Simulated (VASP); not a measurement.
## HfSiO4 (Hafnon) under several levels and settings

How do the results for HfSiO4 (Hafnon) move with the method? The steps: reference run, a single point (PBE + TS, atoms displaced, through ASE), relaxing cell and atoms (PBEsol, through ASE), changed input and self-consistent run (PBE + rVV10 + U, through ASE). The start is a cell from a database of measured crystal structures.

Calculated with VASP 6.6.1; PBE; plane waves and PAW (Hf_pv, Si, O), in the first sound run; inputs show where later runs differ.

## 1. The structure

It takes space group I4_1/amd (No. 141, tetragonal). Conventional cell: a = 6.572 Å, b = 6.572 Å, c = 5.963 Å, α = 90.00°, β = 90.00°, γ = 90.00°. Hf has 8 O at 2.11 to 2.26 Å nearest. Si has 4 O at 1.62 Å nearest. O has 1 Si at 1.62 Å and 2 Hf at 2.11 to 2.26 Å nearest. Farther neighbours and most contacts between anions are not listed.

## 2. Reference run

A single point writes out density, ELF and potential. PBE, the usual starting point, adds the gradient of the density.

Contents of INCAR:

```
SYSTEM = HfSiO4
PREC = Accurate
ENCUT = 520
EDIFF = 1E-06
NELM = 100
ISMEAR = -1
SIGMA = 0.05
LREAL = .FALSE.
ALGO = Normal
GGA = PE
NBANDS = 50
LORBIT = 11
LWAVE = .FALSE.
LCHARG = .TRUE.
ISIF = 2
LELF = .TRUE.
LVHAR = .TRUE.
```

Contents of POSCAR:

```
HfSiO4
1.0
   -3.2862500000      3.2862500000      2.9816000000
    3.2862500000     -3.2862500000      2.9816000000
    3.2862500000      3.2862500000     -2.9816000000
Hf Si O
2 2 8
Direct
    0.0000000000      0.0000000000      0.0000000000
    0.7500000000      0.2500000000      0.5000000000
    0.5000000000      0.5000000000      0.0000000000
    0.2500000000      0.7500000000      0.5000000000
    0.6802000000      0.4957000000      0.8155000000
    0.2457000000      0.9302000000      0.3155000000
    0.6802000000      0.8647000000      0.1845000000
    0.6147000000      0.9302000000      0.6845000000
    0.0698000000      0.3853000000      0.3155000000
    0.5043000000      0.3198000000      0.1845000000
    0.0698000000      0.7543000000      0.6845000000
    0.1353000000      0.3198000000      0.8155000000
```

Contents of KPOINTS:

```
Automatic mesh
0
Gamma
6 6 6
0 0 0
```

Potentials, in the order of the species: Hf_pv, Si and O (PBE family, release 64).

Started as:

```
> mpirun -np 4 vasp_std
```

Numbers of over 12 decimals in the logs are rounded to 6 here.

The log of the run:

```text
[banner, memory and clock lines left out]
running    4 mpi-ranks, on    1 nodes
 distrk:  each k-point on    4 cores,    1 groups
 distr:  one band on    1 cores,    4 groups

 POSCAR found type information on POSCAR HfSiO
 POSCAR found :  3 types and      12 ions
 LDA part: xc-table for (Slater+PW92), standard interpolation
|                                                                             |
|           W    W    AA    RRRRR   N    N  II  N    N   GGGG   !!!           |
|           W    W   A  A   R    R  NN   N  II  NN   N  G    G  !!!           |
|           W    W  A    A  R    R  N N  N  II  N N  N  G       !!!           |
|           W WW W  AAAAAA  RRRRR   N  N N  II  N  N N  G  GGG   !            |
|           WW  WW  A    A  R   R   N   NN  II  N   NN  G    G                |
|           W    W  A    A  R    R  N    N  II  N    N   GGGG   !!!           |
|                                                                             |
|     The number of bands has been changed from the values supplied in        |
|     The orbitals not found in the WAVECAR file will be initialized with     |
|     random numbers, which is usually adequate. For correlated               |
|     calculations, however, you should redo the groundstate calculation.     |
|     I found NBANDS = 50. Now, NBANDS = 52.                                  |
|                                                                             |

 POSCAR, INCAR and KPOINTS ok, starting setup
 FFT: planning ... GRIDC
 FFT: planning ... GRID_SOFT
 FFT: planning ... GRID
 WAVECAR not read
 entering main loop
       N       E                     dE             d eps       ncg     rms          rms(c)
DAV:   1     0.453379035245E+03    0.45338E+03   -0.42144E+04  3128   0.143E+03
DAV:   2    -0.964833030434E+02   -0.54986E+03   -0.53209E+03  3816   0.358E+02
DAV:   3    -0.125323749738E+03   -0.28840E+02   -0.28687E+02  3840   0.786E+01
DAV:   4    -0.125657181146E+03   -0.33343E+00   -0.33303E+00  4000   0.930E+00
DAV:   5    -0.125661384351E+03   -0.42032E-02   -0.42021E-02  3896   0.972E-01    0.719E+01
DAV:   6    -0.108598367073E+03    0.17063E+02   -0.62521E+01  3608   0.359E+01    0.581E+01
DAV:   7    -0.108618841386E+03   -0.20474E-01   -0.37017E+00  3940   0.816E+00    0.407E+01
DAV:   8    -0.108656406950E+03   -0.37566E-01   -0.72177E-01  3804   0.466E+00    0.128E+01
DAV:   9    -0.108593127326E+03    0.63280E-01   -0.28990E-01  3524   0.258E+00    0.281E+00
DAV:  10    -0.108593318645E+03   -0.19132E-03   -0.11371E-02  3916   0.574E-01    0.304E-01
DAV:  11    -0.108593278957E+03    0.39688E-04   -0.88315E-04  3648   0.147E-01    0.295E-01
DAV:  12    -0.108593391285E+03   -0.11233E-03   -0.15899E-04  3496   0.601E-02    0.974E-02
DAV:  13    -0.108593421734E+03   -0.30449E-04   -0.28882E-05  3628   0.283E-02    0.570E-02
DAV:  14    -0.108593421623E+03    0.11125E-06   -0.10521E-06  2628   0.555E-03
   1 F= -.10859342E+03 E0= -.10859342E+03  d E =-.258527E-10
```

Elapsed: 74 s, on 4 MPI ranks of AMD EPYC 7R43, shared host; peak memory 0.65 GiB.

Lines that name or quote the potential files are left out of all logs, and their timing lines are given in words.

Parts of OUTCAR (step 2):

```text
ion  position               nearest neighbor table
   1  0.000  0.000  0.000-   6 2.11   8 2.11   9 2.11  11 2.11   7 2.26  10 2.26  12 2.26   5 2.26
                             3 2.98   3 2.98   2 3.61   2 3.61   2 3.61   2 3.61
   2  0.750  0.250  0.500-   5 2.11   7 2.11  10 2.11  12 2.11   9 2.26  11 2.26   8 2.26   6 2.26
                             4 2.98   4 2.98   1 3.61   1 3.61   1 3.61   1 3.61
   3  0.500  0.500  0.000-   5 1.62   7 1.62  10 1.62  12 1.62   1 2.98   1 2.98
   4  0.250  0.750  0.500-   6 1.62   8 1.62   9 1.62  11 1.62   2 2.98   2 2.98
   5  0.680  0.496  0.816-   3 1.62   2 2.11   1 2.26
   6  0.246  0.930  0.316-   4 1.62   1 2.11   2 2.26
   7  0.680  0.865  0.184-   3 1.62   2 2.11   1 2.26
   8  0.615  0.930  0.684-   4 1.62   1 2.11   2 2.26
   9  0.070  0.385  0.316-   4 1.62   1 2.11   2 2.26
  10  0.504  0.320  0.184-   3 1.62   2 2.11   1 2.26
  11  0.070  0.754  0.684-   4 1.62   1 2.11   2 2.26
  12  0.135  0.320  0.816-   3 1.62   2 2.11   1 2.26

  LATTYP: Found a body centered tetragonal cell.
 ALAT       =     6.5725000000
 C/A-ratio  =     0.9072955496

 Subroutine GETGRP returns: Found 16 space group operations
 (whereof  8 operations were pure point group operations)

The static configuration has the point symmetry D_2d.
 The point group associated with its full space group is D_4h.

 Found     30 irreducible k-points:

   k-points           NKPTS =     30   k-points in BZ     NKDIM =     30   number of bands    NBANDS=     52

   dimension x,y,z NGX =    42 NGY =   42 NGZ =   42
   dimension x,y,z NGXF=    84 NGYF=   84 NGZF=   84

   ENCUT  =  520.0 eV  38.22 Ry    6.18 a.u.  10.27 10.27 10.27*2*pi/ulx,y,z

   NELECT =      76.0000    total number of electrons

 k-points in reciprocal lattice and weights: Automatic mesh
   0.00000000  0.00000000  0.00000000       0.005
   0.16666667  0.00000000  0.00000000       0.037
   0.33333333 -0.00000000  0.00000000       0.037
   0.50000000  0.00000000  0.00000000       0.019
   0.16666667  0.16666667 -0.00000000       0.037
   0.33333333  0.16666667  0.00000000       0.074
   0.50000000  0.16666667  0.00000000       0.074
  -0.33333333  0.16666667 -0.00000000       0.074
  -0.16666667  0.16666667  0.00000000       0.019
[...]
-0.33333333 -0.33333333  0.33333333       0.009
   0.50000000  0.50000000  0.50000000       0.005

 average (electrostatic) potential at core
       1 -37.7172       2 -37.7172       3 -84.2809       4 -84.2809       5 -70.2875
       6 -70.2875       7 -70.2875       8 -70.2875       9 -70.2875      10 -70.2875
      11 -70.2875      12 -70.2875

 E-fermi :   4.3978

 k-point     1 :       0.0000    0.0000    0.0000
  band No.  band energies     occupation
    ...
     34       2.6157      2.00000
     35       2.7220      2.00000
     36       2.7220      2.00000
     37       2.7552      2.00000
     38       3.3133      2.00000
     39       9.0958      0.00000
     40       9.3722      0.00000
     41       9.5473      0.00000
     42       9.5473      0.00000
     43       9.5526      0.00000
    ...

 k-point     2 :       0.1667    0.0000    0.0000
  band No.  band energies     occupation
    ...
     34       2.4336      2.00000
     35       2.6705      2.00000
     36       2.7524      2.00000
     37       2.8645      2.00000
     38       3.2569      2.00000
     39       9.0437      0.00000
     40       9.2958      0.00000
     41       9.5039      0.00000
     42       9.6733      0.00000
     43      10.0100      0.00000
    ...

 k-point     3 :       0.3333   -0.0000    0.0000
  band No.  band energies     occupation
    ...
     34       2.2624      2.00000
     35       2.5428      2.00000
     36       2.5732      2.00000
     37       3.0076      2.00000
     38       3.1514      2.00000
     39       8.9677      0.00000
     40       9.1986      0.00000
     41       9.6403      0.00000
     42       9.9365      0.00000
     43      10.3997      0.00000
    ...

  Total        4.3454946      4.3454946      5.2746905      0.0000000      0.0000000      0.0000000
  in kB       54.0554176     54.0554176     65.6140724      0.0000000      0.0000000      0.0000000
  external PRESSURE =      57.9083025 kB  Pullay stress =       0.0000000 kB

  energy-cutoff  :      520.00
  volume of cell :      128.80
      direct lattice vectors                 reciprocal lattice vectors
    -3.286250000  3.286250000  2.981600000     0.000000000  0.152149106  0.167695197
     3.286250000 -3.286250000  2.981600000     0.152149106  0.000000000  0.167695197
     3.286250000  3.286250000 -2.981600000     0.152149106  0.152149106  0.000000000

 POSITION                                       TOTAL-FORCE (eV/Angst)
 -----------------------------------------------------------------------------------
      0.00000      0.00000      0.00000        -0.000000      0.000000     -0.000000
     -0.00000      3.28625      1.49080        -0.000000     -0.000000     -0.000000
      0.00000      0.00000      2.98160        -0.000000     -0.000000     -0.000000
      3.28625     -0.00000      1.49080        -0.000000      0.000000     -0.000000
      2.07362      3.28625      1.07457        -0.405047      0.000000      0.333059
      3.28625     -1.21263      2.56537        -0.000000     -0.405047      0.333059
      1.21263     -0.00000      4.05617         0.405047     -0.000000      0.333059
      3.28625      1.21263      2.56537        -0.000000      0.405047      0.333059
      2.07362      0.00000      0.41623        -0.405047      0.000000     -0.333059
      0.00000      1.21263      1.90703        -0.000000      0.405047     -0.333059
      4.49888      0.00000      0.41623         0.405047      0.000000     -0.333059
      3.28625      2.07362     -1.07457         0.000000     -0.405047     -0.333059
 -----------------------------------------------------------------------------------
    total drift:                               -0.000000     -0.000000      0.000000

  FREE ENERGIE OF THE ION-ELECTRON SYSTEM (eV)
  ---------------------------------------------------
  free  energy   TOTEN  =      -108.5934216227 eV

  energy  without entropy=     -108.5934216226  energy(sigma->0) =     -108.59342162

 total charge
# of ion       s       p       d       tot
------------------------------------------
    1        0.290   6.593   1.370   8.252
    2        0.290   6.593   1.370   8.252
    3        0.672   1.032   0.000   1.704
    4        0.672   1.032   0.000   1.704
    5        1.557   3.625   0.000   5.182
    6        1.557   3.625   0.000   5.182
    7        1.557   3.625   0.000   5.182
    8        1.557   3.625   0.000   5.182
    9        1.557   3.625   0.000   5.182
   10        1.557   3.625   0.000   5.182
   11        1.557   3.625   0.000   5.182
   12        1.557   3.625   0.000   5.182
--------------------------------------------------
tot         14.379  44.245   2.740  61.363

[... 3 further parts left out ...]
```

The gap is read on the k-mesh alone, so it is an upper bound where the band edges lie off the mesh. Harder data sets than Hf_pv exist (the GW ones), and pressures, volumes and forces can shift noticeably with them. At this level the cell is under a pressure of 5.8 GPa, so at these settings it is away from equilibrium.

This step gave:

```
SCF cycles                     : 14
electrons                      : 76
bands                          : 52
irreducible k-points           : 30
symmetry operations            : 16
free energy (TOTEN)            : -108.5934 eV
Fermi energy                   : 4.398 eV
pressure                       : 5.791 GPa
metallic                       : no
valence top at k               : 0, 0, 0
conduction bottom at k         : 0.3333, 0.3333, 0.1667
least direct gap at k          : 0.1667, 0.1667, 0.1667
gap on the k-mesh              : 5.405 eV
least direct gap on the k-mesh : 5.762 eV
```

Force by atom:

```csv
atom,x (eV/Å),y (eV/Å),z (eV/Å),size
Hf1,0.000,0.000,0.000,0.000
Hf2,0.000,0.000,0.000,0.000
Si3,0.000,0.000,0.000,0.000
Si4,0.000,0.000,0.000,0.000
O5,-0.405,0.000,0.333,0.524
O6,0.000,-0.405,0.333,0.524
O7,0.405,0.000,0.333,0.524
O8,0.000,0.405,0.333,0.524
O9,-0.405,0.000,-0.333,0.524
O10,0.000,0.405,-0.333,0.524
O11,0.405,0.000,-0.333,0.524
O12,0.000,-0.405,-0.333,0.524
```

ELF in the ac plane of the conventional cell at fractional y = 0.000, with atoms of Hf and Si and O within 0.2 Å of it. It is the smooth field of the valence electrons, not physical close to the nuclei.

Values, 9 rows by 16 columns, each cell a mean:
```
0.26 0.40 0.19 0.22 0.50 0.59 0.45 0.25 0.20 0.35 0.57 0.56 0.35 0.14 0.36 0.33
0.21 0.36 0.57 0.56 0.34 0.14 0.36 0.33 0.27 0.41 0.18 0.24 0.49 0.59 0.45 0.24
0.27 0.70 0.67 0.63 0.78 0.38 0.38 0.24 0.15 0.37 0.30 0.66 0.72 0.60 0.76 0.44
0.28 0.74 0.78 0.73 0.72 0.33 0.13 0.25 0.28 0.18 0.17 0.60 0.76 0.74 0.80 0.49
0.07 0.25 0.43 0.38 0.19 0.07 0.09 0.13 0.13 0.11 0.06 0.11 0.31 0.43 0.35 0.12
0.19 0.18 0.12 0.05 0.03 0.09 0.16 0.19 0.19 0.18 0.12 0.05 0.03 0.08 0.17 0.19
0.13 0.11 0.06 0.12 0.31 0.43 0.34 0.12 0.07 0.25 0.43 0.37 0.19 0.06 0.09 0.13
0.28 0.18 0.17 0.60 0.75 0.74 0.81 0.48 0.29 0.74 0.78 0.74 0.72 0.32 0.13 0.25
0.15 0.38 0.29 0.67 0.73 0.60 0.76 0.44 0.27 0.70 0.68 0.63 0.78 0.38 0.38 0.23
```
Columns run along a (6.6 Å), rows up along c (6.0 Å), edges of the conventional cell, whose origin can differ from the input's. Atoms in or near the plane, at fractional coordinates: Hf at (0.00, 0.00), Hf at (0.50, 0.75), Si at (0.00, 0.50), Si at (0.50, 0.25), O at (0.82, 0.68), O at (0.18, 0.68), O at (0.32, 0.07), O at (0.68, 0.07).

Valence density in the ac plane of the conventional cell at fractional y = 0.000, with atoms of Hf and Si and O within 0.2 Å of it. It is the smooth field of the valence electrons, not physical close to the nuclei.

Ten even steps from '_' (-0.1 e/Å³) to '@' (7.4 e/Å³), each cell a mean:
```
==--..____....________......____::==
::..____________....____________..::
______________..----::______________
____::--::____::====--..__..----..__
__..++@@**..__::====--....--@@%%--__
__..++%%++..__..::::..____--####--..
__..::--..________________..::::..__
____________________________________
____________________________________
____________________________________
____________________________________
____________________________________
__________......______....__________
..______::====::____..--++--..____..
--::....==@@%%--____..**@@**..__..--
==--..__::****::____..==##==....::==
```
Columns run along a (6.6 Å), rows up along c (6.0 Å), edges of the conventional cell, whose origin can differ from the input's. Atoms in or near the plane, at fractional coordinates: Hf at (0.00, 0.00), Hf at (0.50, 0.75), Si at (0.00, 0.50), Si at (0.50, 0.25), O at (0.82, 0.68), O at (0.18, 0.68), O at (0.32, 0.07), O at (0.68, 0.07).

Electrostatic potential energy in the ac plane of the conventional cell at fractional y = 0.000, with atoms of Hf and Si and O within 0.2 Å of it. With pseudopotentials it is smooth inside the atoms' cores, unlike the true potential.

Ten even steps from '_' (-72 eV) to '@' (4 eV), each cell a mean:
```
****##%%@@%%%%@@%%%%@@%%%%@@@@%%##**
####%%@@@@@@@@%%####%%%%@@@@@@%%####
%%%%@@@@@@@@%%##****####@@@@@@@@%%%%
@@@@##++##@@%%##******##%%%%****%%@@
@@%%--::--%%%%##******##%%++::::**@@
####==::==%%%%########%%@@**::::**##
..==##**%%@@@@%%%%%%%%@@@@@@##****::
__..##@@@@@@@@@@@@@@@@@@@@@@@@%%==__
__::##@@@@@@@@@@@@@@@@@@@@@@@@%%==__
==**%%@@@@@@@@%%####%%@@@@@@@@@@##++
%%@@@@@@@@@@@@**::..==%%@@@@@@@@@@%%
@@@@@@@@@@@@%%--____..##@@@@@@@@@@@@
%%@@@@@@@@@@%%==____::##%%@@@@@@@@%%
####%%@@%%====**++==**++==**@@@@%%##
**##%%%%++::::**%%%%%%------%%%%##**
****##%%**----##@@@@%%++--==%%%%##**
```
Columns run along a (6.6 Å; values clipped at the 3rd and 97th percentile), rows up along c (6.0 Å), edges of the conventional cell, whose origin can differ from the input's. Atoms in or near the plane, at fractional coordinates: Hf at (0.00, 0.00), Hf at (0.50, 0.75), Si at (0.00, 0.50), Si at (0.50, 0.25), O at (0.82, 0.68), O at (0.18, 0.68), O at (0.32, 0.07), O at (0.68, 0.07).

The pressure is 5.79 GPa and the largest force 0.524 eV/Å, so the cell is not at a minimum at these settings.

(Continued in part 2 of 4.)

[Lines on the potential files, build, host, timing and source positions are cut from VASP's logs without a mark.]

[Logs are printed without paths, hosts, clocks, repeated set-up lines and the standing remarks that a program may print on its own settings, such as how far it seeks lower states.]

[Hosts, paths, dates, database ids (printed as entryN), source tags and the programs' standing remarks are cut or masked in the printed files.]

[A measured line is paired with the nearest computed mode of its activity, which favours agreement.]

[In band tables of VASP the shares of atoms and orbitals are scaled to a sum of 1 inside the atoms' spheres.]
